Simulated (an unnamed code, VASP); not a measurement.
**Li2Pt: VASP beside the unnamed code**

```
Li Pt
1.0
     4.12942    0.00000    0.00000
    -2.06471    3.57619    0.00000
     0.00000    0.00000    2.62504
Li Pt
2 1
Direct
  0.33333 0.66667 0.50000
  0.66667 0.33333 0.50000
  0.00000 0.00000 0.00000
```

Change from the starting cell: volume scaled by 0.96, PAW files.

Alike in both runs: task electric field gradients; functional LDA; k mesh 9 × 9 × 12; occupations fermi-dirac, width 0.03 eV; no spin polarisation.

|  | VASP | unnamed code |
| --- | --- | --- |
| version | VASP 6.6.1 | unnamed code |
| potentials or method | VASP PAW LDA potentials, release 64 (Li_sv, Pt) | PAW with the unnamed code's default frozen-core files, scalar-relativistic |
| plane-wave cutoff (eV) | 520 | 420 |
| valence electrons in the cell | 16 | 24 |

The unnamed code gave:

```
Vzz of the field gradient on the site that differs most (V/Å²) : -254.7
```

Problem. Estimate VASP's values.

Solution. Vzz of the field gradient on the site that differs most (V/Å²): -338.8.

The two sets of potentials don't hold the same shells in valence. The unnamed code warned: «gradients_without_spin_orbit».

 The runs have no spin-orbit coupling, so splittings on Pt are missing.

Time and hardware:

|  | VASP | unnamed code |
| --- | --- | --- |
| wall time | not given | 5.4 s |
| run on | 1 core | 1 thread |
| processor | Intel Xeon Platinum 8375C (Ice Lake) | Arm Neoverse V1 |
| launch command | `mpirun -np 1 vasp_std > vasp.out` | `dft run input.yaml --threads 1 --pin off --max-ram 4096MiB --backend cpu --events-out ev --progress --plain --runs-dir out` |

Each run was timed once on a host shared with other jobs, which can slow it. A time includes anything else that the run computed. The unnamed code was a development build. These times show the scale of the cost.
